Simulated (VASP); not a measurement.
# LuVO4 (I4_1/amd) in VASP: a series of runs

The runs below take LuVO4 through single point, relaxation of shape and atoms at fixed volume, with PBEsol.

All numbers are computed with VASP 6.6.1; they aren't measurements. Logs are shortened: lines on timing, memory, paths and dates and some standing lists are left out, and cuts for length are marked.

## Step 1: The cell of the first run

The structure is tetragonal, space group I4_1/amd (No. 141). The conventional cell has a = 6.689 Å, b = 6.689 Å, c = 5.963 Å, α = 90.00°, β = 90.00°, γ = 90.00°. Within 2.8 Å of Lu (site symmetry -4m2) lie 8 O at 2.11 to 2.30 Å. Within 2.2 Å of V (site symmetry -4m2) lie 4 O at 1.67 Å. Within 2.2 Å of O (site symmetry m) lie 1 V at 1.67 Å and 1 Lu at 2.11 Å.

## Step 2: Single point, PBEsol (11.12 Å³/atom)

File INCAR:

```
SYSTEM = LuVO4
ALGO     = Normal         ! electronic algorithm
EDIFF    = 1E-6           ! SCF threshold, eV
ENCUT    = 600            ! plane-wave cutoff, eV
GGA      = PS             ! functional
GGA_COMPAT= .FALSE.      
ISIF     = 2              ! what is computed and relaxed
ISMEAR   = 0              ! smearing method
LASPH    = .TRUE.         ! aspherical terms in the spheres
LCHARG   = .FALSE.        ! write CHGCAR
LREAL    = .FALSE.        ! projectors in reciprocal space
LWAVE    = .FALSE.        ! write WAVECAR
NBANDS   = 74             ! bands
NELM     = 120            ! most SCF steps
PREC     = Accurate       ! precision mode
SIGMA    = 0.02           ! smearing width, eV
```

File KPOINTS:

```
k-points
0
G
  6 6 6
  0 0 0
```

File POSCAR:

```
LuVO4
1.0
   -3.3443422763      3.3443422763      2.9813603381
    3.3443422763     -3.3443422763      2.9813603381
    3.3443422763      3.3443422763     -2.9813603381
Lu V O
2 2 8
Direct
    0.7500000000      0.2500000000      0.5000000000
    0.0000000000      0.0000000000      0.0000000000
    0.5000000000      0.5000000000      0.0000000000
    0.2500000000      0.7500000000      0.5000000000
    0.5128880812      0.3211464273      0.1917416540
    0.0711464273      0.3794047733      0.3082583460
    0.1294047733      0.3211464273      0.8082583460
    0.0711464273      0.7628880812      0.6917416540
    0.2371119188      0.9288535727      0.3082583460
    0.6788535727      0.4871119188      0.8082583460
    0.6205952267      0.9288535727      0.6917416540
    0.6788535727      0.8705952267      0.1917416540
```

Potentials or basis: VASP PAW PBE potentials, release 64 (Lu, V_sv, O).

Command:

```console
$ cat potpaw_PBE.64/Lu/POTCAR potpaw_PBE.64/V_sv/POTCAR potpaw_PBE.64/O/POTCAR > POTCAR
$ mpirun -np 1 vasp_std > vasp.out
```

OUTCAR:

```text
SYSTEM = LuVO4
   EDIFF = 1E-6
   ENCUT = 600
   GGA = PS
   ISIF = 2
   ISMEAR = 0
   LASPH = .TRUE.
   LREAL = .FALSE.
   NELM = 120
   PREC = Accurate

 ion  position               nearest neighbor table
   1  0.750  0.250  0.500-   7 2.11  12 2.11  10 2.11   5 2.11   8 2.30   9 2.30   6 2.30  11 2.30
                             4 2.98   4 2.98   2 3.66   2 3.66   2 3.66   2 3.66
   2  0.000  0.000  0.000-   6 2.11  11 2.11   9 2.11   8 2.11   5 2.30  10 2.30  12 2.30   7 2.30
                             3 2.98   3 2.98   1 3.66   1 3.66   1 3.66   1 3.66
   3  0.500  0.500  0.000-   5 1.67  10 1.67   7 1.67  12 1.67   2 2.98   2 2.98
   4  0.250  0.750  0.500-   8 1.67   9 1.67   6 1.67  11 1.67   1 2.98   1 2.98
   5  0.513  0.321  0.192-   3 1.67   1 2.11   2 2.30
   6  0.071  0.379  0.308-   4 1.67   2 2.11   1 2.30
   7  0.129  0.321  0.808-   3 1.67   1 2.11   2 2.30
   8  0.071  0.763  0.692-   4 1.67   2 2.11   1 2.30
   9  0.237  0.929  0.308-   4 1.67   2 2.11   1 2.30
  10  0.679  0.487  0.808-   3 1.67   1 2.11   2 2.30
  11  0.621  0.929  0.692-   4 1.67   2 2.11   1 2.30
  12  0.679  0.871  0.192-   3 1.67   1 2.11   2 2.30

  LATTYP: Found a body centered tetragonal cell.
 ALAT       =     6.6886845526
 C/A-ratio  =     0.8914638789

  Lattice vectors:

 A1 = (  -3.3443422763,   3.3443422763,   2.9813603381)
 A2 = (   3.3443422763,  -3.3443422763,   2.9813603381)
 A3 = (   3.3443422763,   3.3443422763,  -2.9813603381)

Analysis of symmetry for initial positions (statically):
=====================================================================
 Subroutine PRICEL returns:
 Original cell was already a primitive cell.

 Routine SETGRP: Setting up the symmetry group for a
 body centered tetragonal supercell.

 Subroutine GETGRP returns: Found 16 space group operations
 (whereof  8 operations were pure point group operations)
 out of a pool of 16 trial point group operations.

The static configuration has the point symmetry D_2d.
 The point group associated with its full space group is D_4h.

Analysis of symmetry for dynamics (positions and initial velocities):
=====================================================================
 Subroutine PRICEL returns:
 Original cell was already a primitive cell.

 Routine SETGRP: Setting up the symmetry group for a
 body centered tetragonal supercell.

 Subroutine GETGRP returns: Found 16 space group operations
 (whereof  8 operations were pure point group operations)
 out of a pool of 16 trial point group operations.

The dynamic configuration has the point symmetry D_2d.
 The point group associated with its full space group is D_4h.

 Subroutine INISYM returns: Found 16 space group operations
 (whereof  8 operations are pure point group operations),
 and found     1 'primitive' translations

----------------------------------------------------------------------------------------

                                     Primitive cell

  volume of cell :     133.3816

  direct lattice vectors                    reciprocal lattice vectors
    -3.344342276  3.344342276  2.981360338     0.000000000  0.149506228  0.167708678
     3.344342276 -3.344342276  2.981360338     0.149506228  0.000000000  0.167708678
     3.344342276  3.344342276 -2.981360338     0.149506228  0.149506228  0.000000000

  length of vectors
     5.590863975  5.590863975  5.590863975     0.224673792  0.224673792  0.211433736

  position of ions in fractional coordinates (direct lattice)
     0.750000000  0.250000000  0.500000000
     0.000000000  0.000000000  0.000000000
     0.500000000  0.500000000  0.000000000
     0.250000000  0.750000000  0.500000000
     0.512888081  0.321146427  0.191741654
     0.071146427  0.379404773  0.308258346
     0.129404773  0.321146427  0.808258346
     0.071146427  0.762888081  0.691741654
     0.237111919  0.928853573  0.308258346
     0.678853573  0.487111919  0.808258346
     0.620595227  0.928853573  0.691741654
     0.678853573  0.870595227  0.191741654

  ion indices of the primitive-cell ions
   primitive index   ion index
                 1           1
                 2           2
                 3           3
                 4           4
                 5           5
                 6           6
                 7           7
                 8           8
                 9           9
                10          10
                11          11
                12          12

----------------------------------------------------------------------------------------

 KPOINTS: k-points

Automatic generation of k-mesh.
 Grid dimensions read from file:
 generate k-points for:    6    6    6

 Generating k-lattice:

  Cartesian coordinates                     Fractional coordinates (reciprocal lattice)
     0.000000000  0.024917705  0.027951446     0.166666667 -0.000000000  0.000000000
     0.024917705  0.000000000  0.027951446    -0.000000000  0.166666667  0.000000000
     0.024917705  0.024917705  0.000000000     0.000000000  0.000000000  0.166666667

  Length of vectors
     0.037445632  0.037445632  0.035238956

  Shift w.r.t. Gamma in fractional coordinates (k-lattice)
     0.000000000  0.000000000  0.000000000

 Subroutine IBZKPT returns following result:
 ===========================================

 Found     30 irreducible k-points:

 Following reciprocal coordinates:
            Coordinates               Weight
  0.000000  0.000000  0.000000      1.000000
  0.166667 -0.000000  0.000000      8.000000
  0.333333  0.000000  0.000000      8.000000
  0.500000  0.000000  0.000000      4.000000
  0.166667  0.166667  0.000000      8.000000
  0.333333  0.166667  0.000000     16.000000
[... 16 lines left out ...]
 -0.333333 -0.333333  0.166667      8.000000
 -0.166667 -0.333333  0.166667      8.000000
 [... further k-points ...]
   k-points           NKPTS =     30   k-points in BZ     NKDIM =     30   number of bands    NBANDS=     74
   number of dos      NEDOS =    301   number of ions     NIONS =     12
   total plane-waves  NPLWV = 110592
   dimension x,y,z NGX =    48 NGY =   48 NGZ =   48
   dimension x,y,z NGXF=    96 NGYF=   96 NGZF=   96
   ions per type =               2   2   8
   NGX,Y,Z   is equivalent  to a cutoff of  14.27, 14.27, 14.27 a.u.
   NGXF,Y,Z  is equivalent  to a cutoff of  28.55, 28.55, 28.55 a.u.
 SYSTEM =  LuVO4
   PREC   = accura    normal or accurate (medium, high low for compatibility)
   ISTART =      0    job   : 0-new  1-cont  2-samecut
   ICHARG =      2    charge: 1-file 2-atom 10-const
   ISPIN  =      1    spin polarized calculation?
   LNONCOLLINEAR =      F non collinear calculations
   LSORBIT =      F    spin-orbit coupling
   LASPH  =      T    aspherical Exc in radial PAW
   ENCUT  =  600.0 eV  44.10 Ry    6.64 a.u.  11.17 11.17 11.17*2*pi/ulx,y,z
   NELM   =    120;   NELMIN=  2; NELMDL= -5     # of ELM steps
   EDIFF  = 0.1E-05   stopping-criterion for ELM
   LREAL  =      F    real-space projection
   EDIFFG = 0.1E-04   stopping-criterion for IOM
   NSW    =      0    number of steps for IOM
   IBRION =     -1    ionic relax: 0-MD 1-quasi-New 2-CG
   NFREE  =      0    steps in history (QN), initial steepest desc. (CG)
   ISIF   =      2    stress and relaxation
   ISYM   =      2    0-nonsym 1-usesym 2-fastsym
   POTIM  = 0.5000    time-step for ionic-motion
   TEBEG  =    0.0;   TEEND  =   0.0 temperature during run
   PSTRESS=    0.0 pullay stress
   NELECT =     124.0000    total number of electrons
   NUPDOWN=      -1.0000    fix difference up-down
   EMIN   =  10.00;   EMAX   =-10.00  energy-range for DOS
   EFERMI =   0.00;   METHOD = LEGACY
   ISMEAR =     0;   SIGMA  =   0.02  broadening in eV -4-tet -1-fermi 0-gaus
   EFERMI_NEDOS =   21; number of points for ismear=-14 and -15
   IALGO  =     38    algorithm
   IMIX   =      4    mixing-type and parameters
     AMIX     =   0.40;   BMIX     =  1.00
     AMIX_MAG =   1.60;   BMIX_MAG =  1.00
  volume/ion in A,a.u.               =      11.12        75.01
  Fermi-wavevector in a.u.,A,eV,Ry     =   1.597779  3.019365 34.734290  2.552898
  Thomas-Fermi vector in A             =   2.695332
   LORBIT       =      0    0 simple, 1 ext, 2 COOP (PROOUT), +10 PAW based schemes
   GGA     = PS    functional components
   LHFCALC =     F    Hartree Fock is set to
   AEXX    =    0.0000 exact exchange contribution
   IVDW    =     0    specifies the selected vdW correction
   LEPSILON=     F    determine dielectric tensor
   LRPA    =     F    only Hartree local field effects (RPA)
 non-spin polarized calculation
 Gauss-broadening in eV      SIGMA  =   0.02
  energy-cutoff  :      600.00
  volume of cell :      133.38
 maximum number of plane-waves:      4473
 NGX is ok and might be reduce to    48
   NGX = 23   NGY = 23   NGZ = 23

 number of electron     124.0000013 magnetization

 Free energy of the ion-electron system (eV)
  ---------------------------------------------------
  ext. energy  EPLUGINS =         0.00000000
  ---------------------------------------------------
  free energy    TOTEN  =      -105.66097529 eV

  energy without entropy =     -105.66097529  energy(sigma->0) =     -105.66097529

 E-fermi :   2.3362     XC(G=0): -11.7624

 val. band max:        2.0821889552   @ k =  -0.1667  -0.1667   0.1667
 cond. band min:       5.0197032326   @ k =   0.0000   0.0000   0.0000
 fundamental gap:      2.9375142774
 Fermi energy:         2.3362441493

 k-point     1 :       0.0000    0.0000    0.0000
  band No.  band energies     occupation
      1     -61.1275      2.00000
      2     -61.1257      2.00000
      3     -50.2260      2.00000
      4     -50.2117      2.00000
      5     -35.4779      2.00000
      6     -35.4772      2.00000
[... 66 lines left out ...]
     73       8.8142      0.00000
     74      10.5766      0.00000
[... 1769 lines left out ...]
     73      10.2688      0.00000
     74      10.8819      0.00000

 [... further k-points ...]
[... 5 lines left out ...]
  --------------------------------------------------------------------------------------
  -------------------------------------------------------------------------------------
  Total       22.4332061     22.4332061     22.5820313      0.0000000      0.0000000      0.0000000
  in kB      269.4672751    269.4672751    271.2549607      0.0000000      0.0000000      0.0000000
  external PRESSURE =     270.0631703 kB  Pullay stress =       0.0000000 kB

 VOLUME and BASIS-vectors are now :
 -----------------------------------------------------------------------------
  energy-cutoff  :      600.00
  volume of cell :      133.38
      direct lattice vectors                 reciprocal lattice vectors
    -3.344342276  3.344342276  2.981360338     0.000000000  0.149506228  0.167708678
     3.344342276 -3.344342276  2.981360338     0.149506228  0.000000000  0.167708678
     3.344342276  3.344342276 -2.981360338     0.149506228  0.149506228  0.000000000

 POSITION                                       TOTAL-FORCE (eV/Angst)
 -----------------------------------------------------------------------------------
      0.00000      3.34434      1.49068        -0.000000      0.000000     -0.000000
      0.00000      0.00000      0.00000        -0.000000      0.000000     -0.000000
      0.00000      0.00000      2.98136        -0.000000      0.000000     -0.000000
      3.34434      0.00000      1.49068        -0.000000      0.000000     -0.000000
      0.00000      1.28250      1.91491        -0.000000      0.072562     -0.065738
      2.06184     -0.00000      0.42423        -0.072562      0.000000     -0.065738
      3.34434      2.06184     -1.06645        -0.000000     -0.072562     -0.065738
      4.62684      0.00000      0.42423         0.072562      0.000000     -0.065738
      3.34434     -1.28250      2.55713        -0.000000     -0.072562      0.065738
      2.06184      3.34434      1.06645        -0.072562      0.000000      0.065738
      3.34434      1.28250      2.55713        -0.000000      0.072562      0.065738
      1.28250     -0.00000      4.04781         0.072562      0.000000      0.065738
 -----------------------------------------------------------------------------------
    total drift:                                0.000000     -0.000000      0.000000

  FREE ENERGIE OF THE ION-ELECTRON SYSTEM (eV)
  ---------------------------------------------------
  free  energy   TOTEN  =      -105.6609752926 eV

  energy  without entropy=     -105.6609752926  energy(sigma->0) =     -105.66097529
```

Wall time 5.7 min (1 thread of AMD EPYC 9R45 (Zen 5), shared host); peak memory 0.5 GiB.

What came out:

| Quantity | Value |
| --- | --- |
| Free energy | -105.6610 eV |
| Pressure | 27.0 GPa |
| Largest force | 0.098 eV/Å |
| Band gap on the k mesh | 2.94 eV (least direct gap 2.95 eV) |

Forces in eV/Å, atoms in the order of the input:
```
Lu   0.000  0.000  0.000
Lu   0.000  0.000  0.000
V    0.000  0.000  0.000
V    0.000  0.000  0.000
O    0.000  0.073 -0.066
O   -0.073  0.000 -0.066
O    0.000 -0.073 -0.066
O    0.073  0.000 -0.066
O    0.000 -0.073  0.066
O   -0.073  0.000  0.066
O    0.000  0.073  0.066
O    0.073  0.000  0.066
```

Caveat: the cell stands under pressure; the PAW data sets were made with another functional, which shifts forces and pressure a little; spin-orbit coupling is left out, which moves the levels of the heavy elements.

## Step 3: Relaxation of shape and atoms at fixed volume, PBEsol (13.01 Å³/atom)

This run uses another cell than the first one, of 13.01 Å³/atom.

File INCAR:

```
SYSTEM = LuVO4
  ALGO = Normal
  EDIFF = 1E-7
  EDIFFG = -0.01
  ENCUT = 600
  GGA = PS
  GGA_COMPAT = .False.
  IBRION = 2
  ISIF = 4
  ISMEAR = 0
  KPAR = 4
  LASPH = .True.
  LCHARG = .False.
  LREAL = .False.
  LWAVE = .False.
  NELM = 120
  NELMIN = 4
  NSW = 50
  PREC = Accurate
  SIGMA = 0.02
```

File KPOINTS:

```
k-points
0
Gamma
  6 6 6
  0 0 0
```

File POSCAR:

```
LuVO4
1.0
   -3.5376021145      3.5376021145      3.1186920287
    3.5376021145     -3.5376021145      3.1186920287
    3.5376021145      3.5376021145     -3.1186920287
Lu V O
2 2 8
Direct
    0.7500000000      0.2500000000      0.5000000000
    0.0000000000      0.0000000000      0.0000000000
    0.5000000000      0.5000000000      0.0000000000
    0.2500000000      0.7500000000      0.5000000000
    0.5111369628      0.3237313714      0.1874055914
    0.0737313714      0.3863257799      0.3125944086
    0.1363257799      0.3237313714      0.8125944086
    0.0737313714      0.7611369628      0.6874055914
    0.2388630372      0.9262686286      0.3125944086
    0.6762686286      0.4888630372      0.8125944086
    0.6136742201      0.9262686286      0.6874055914
    0.6762686286      0.8636742201      0.1874055914
```

Potentials or basis: VASP PAW PBE potentials, release 64 (Lu, V_sv, O).

Command:

```console
$ cat potpaw_PBE.64/Lu/POTCAR potpaw_PBE.64/V_sv/POTCAR potpaw_PBE.64/O/POTCAR > POTCAR
$ mpirun -np 4 vasp_std > vasp.out
```

It took 16 min on 4 MPI ranks of Intel Xeon Platinum 8259CL at 2.50GHz (Skylake/Cascade Lake), shared host; peak memory 0.59 GiB.

Results (log left out):

```
Free energy                  : -107.0573 eV
Energy gained by relaxing    : 0.9 meV/atom
Ionic steps                  : 7
Pressure after relaxing      : -3.5 GPa
Largest force after relaxing : 0.006 eV/Å
Band gap on the k mesh       : 2.86 eV
```

Forces on the atoms (eV/Å):
```
Lu   0.000  0.000  0.000
Lu   0.000  0.000  0.000
V    0.000  0.000  0.000
V    0.000  0.000  0.000
O    0.000 -0.004 -0.005
O    0.004  0.000 -0.005
O    0.000  0.004 -0.005
O   -0.004  0.000 -0.005
O    0.000  0.004  0.005
O    0.004  0.000  0.005
O    0.000 -0.004  0.005
O   -0.004  0.000  0.005
```

The path:
```tsv
step	energy change (eV)	largest force (eV/Å)	pressure (GPa)	volume (Å³)
1	0.0000	0.3241	-4.39	156.12
2	0.0037	0.4050	-2.44	156.12
3	-0.0098	0.0196	-3.54	156.12
4	-0.0101	0.0167	-3.51	156.12
5	-0.0103	0.0137	-3.49	156.12
6	-0.0103	0.0136	-3.50	156.12
7	-0.0103	0.0061	-3.48	156.12
```

Final structure:
```
Lu V O
1.0
    -3.54252    3.54252    3.11004
     3.54252   -3.54252    3.11004
     3.54252    3.54252   -3.11004
Lu V O
2 2 8
Direct
  0.75000 0.25000 0.50000
  0.00000 0.00000 0.00000
  0.50000 0.50000 0.00000
  0.25000 0.75000 0.50000
  0.51039 0.32402 0.18637
  0.07402 0.38765 0.31363
  0.13765 0.32402 0.81363
  0.07402 0.76039 0.68637
  0.23961 0.92598 0.31363
  0.67598 0.48961 0.81363
  0.61235 0.92598 0.68637
  0.67598 0.86235 0.18637
```

Levels at points of the mesh, in eV from the valence-band top:
```csv
k point,band 58,band 59,band 60,band 61,band 62,band 63,band 64,band 65,band 66,band 67
"(0.00, 0.00, 0.00)",-0.30,-0.30,-0.28,-0.28,0.00,2.86,3.40,3.81,3.83,4.14
"(0.50, 0.00, 0.00)",-0.86,-0.76,-0.66,-0.18,-0.13,3.61,3.64,3.67,3.74,4.48
"(0.50, 0.50, 0.00)",-0.71,-0.67,-0.67,-0.25,-0.25,3.50,3.50,3.71,3.71,4.66
"(0.50, 0.50, 0.50)",-0.79,-0.57,-0.57,-0.48,-0.48,3.54,3.54,3.88,3.88,4.70
```

Caveat: the PAW data sets were made with another functional, which shifts forces and pressure a little; spin-orbit coupling is left out, which moves the levels of the heavy elements.
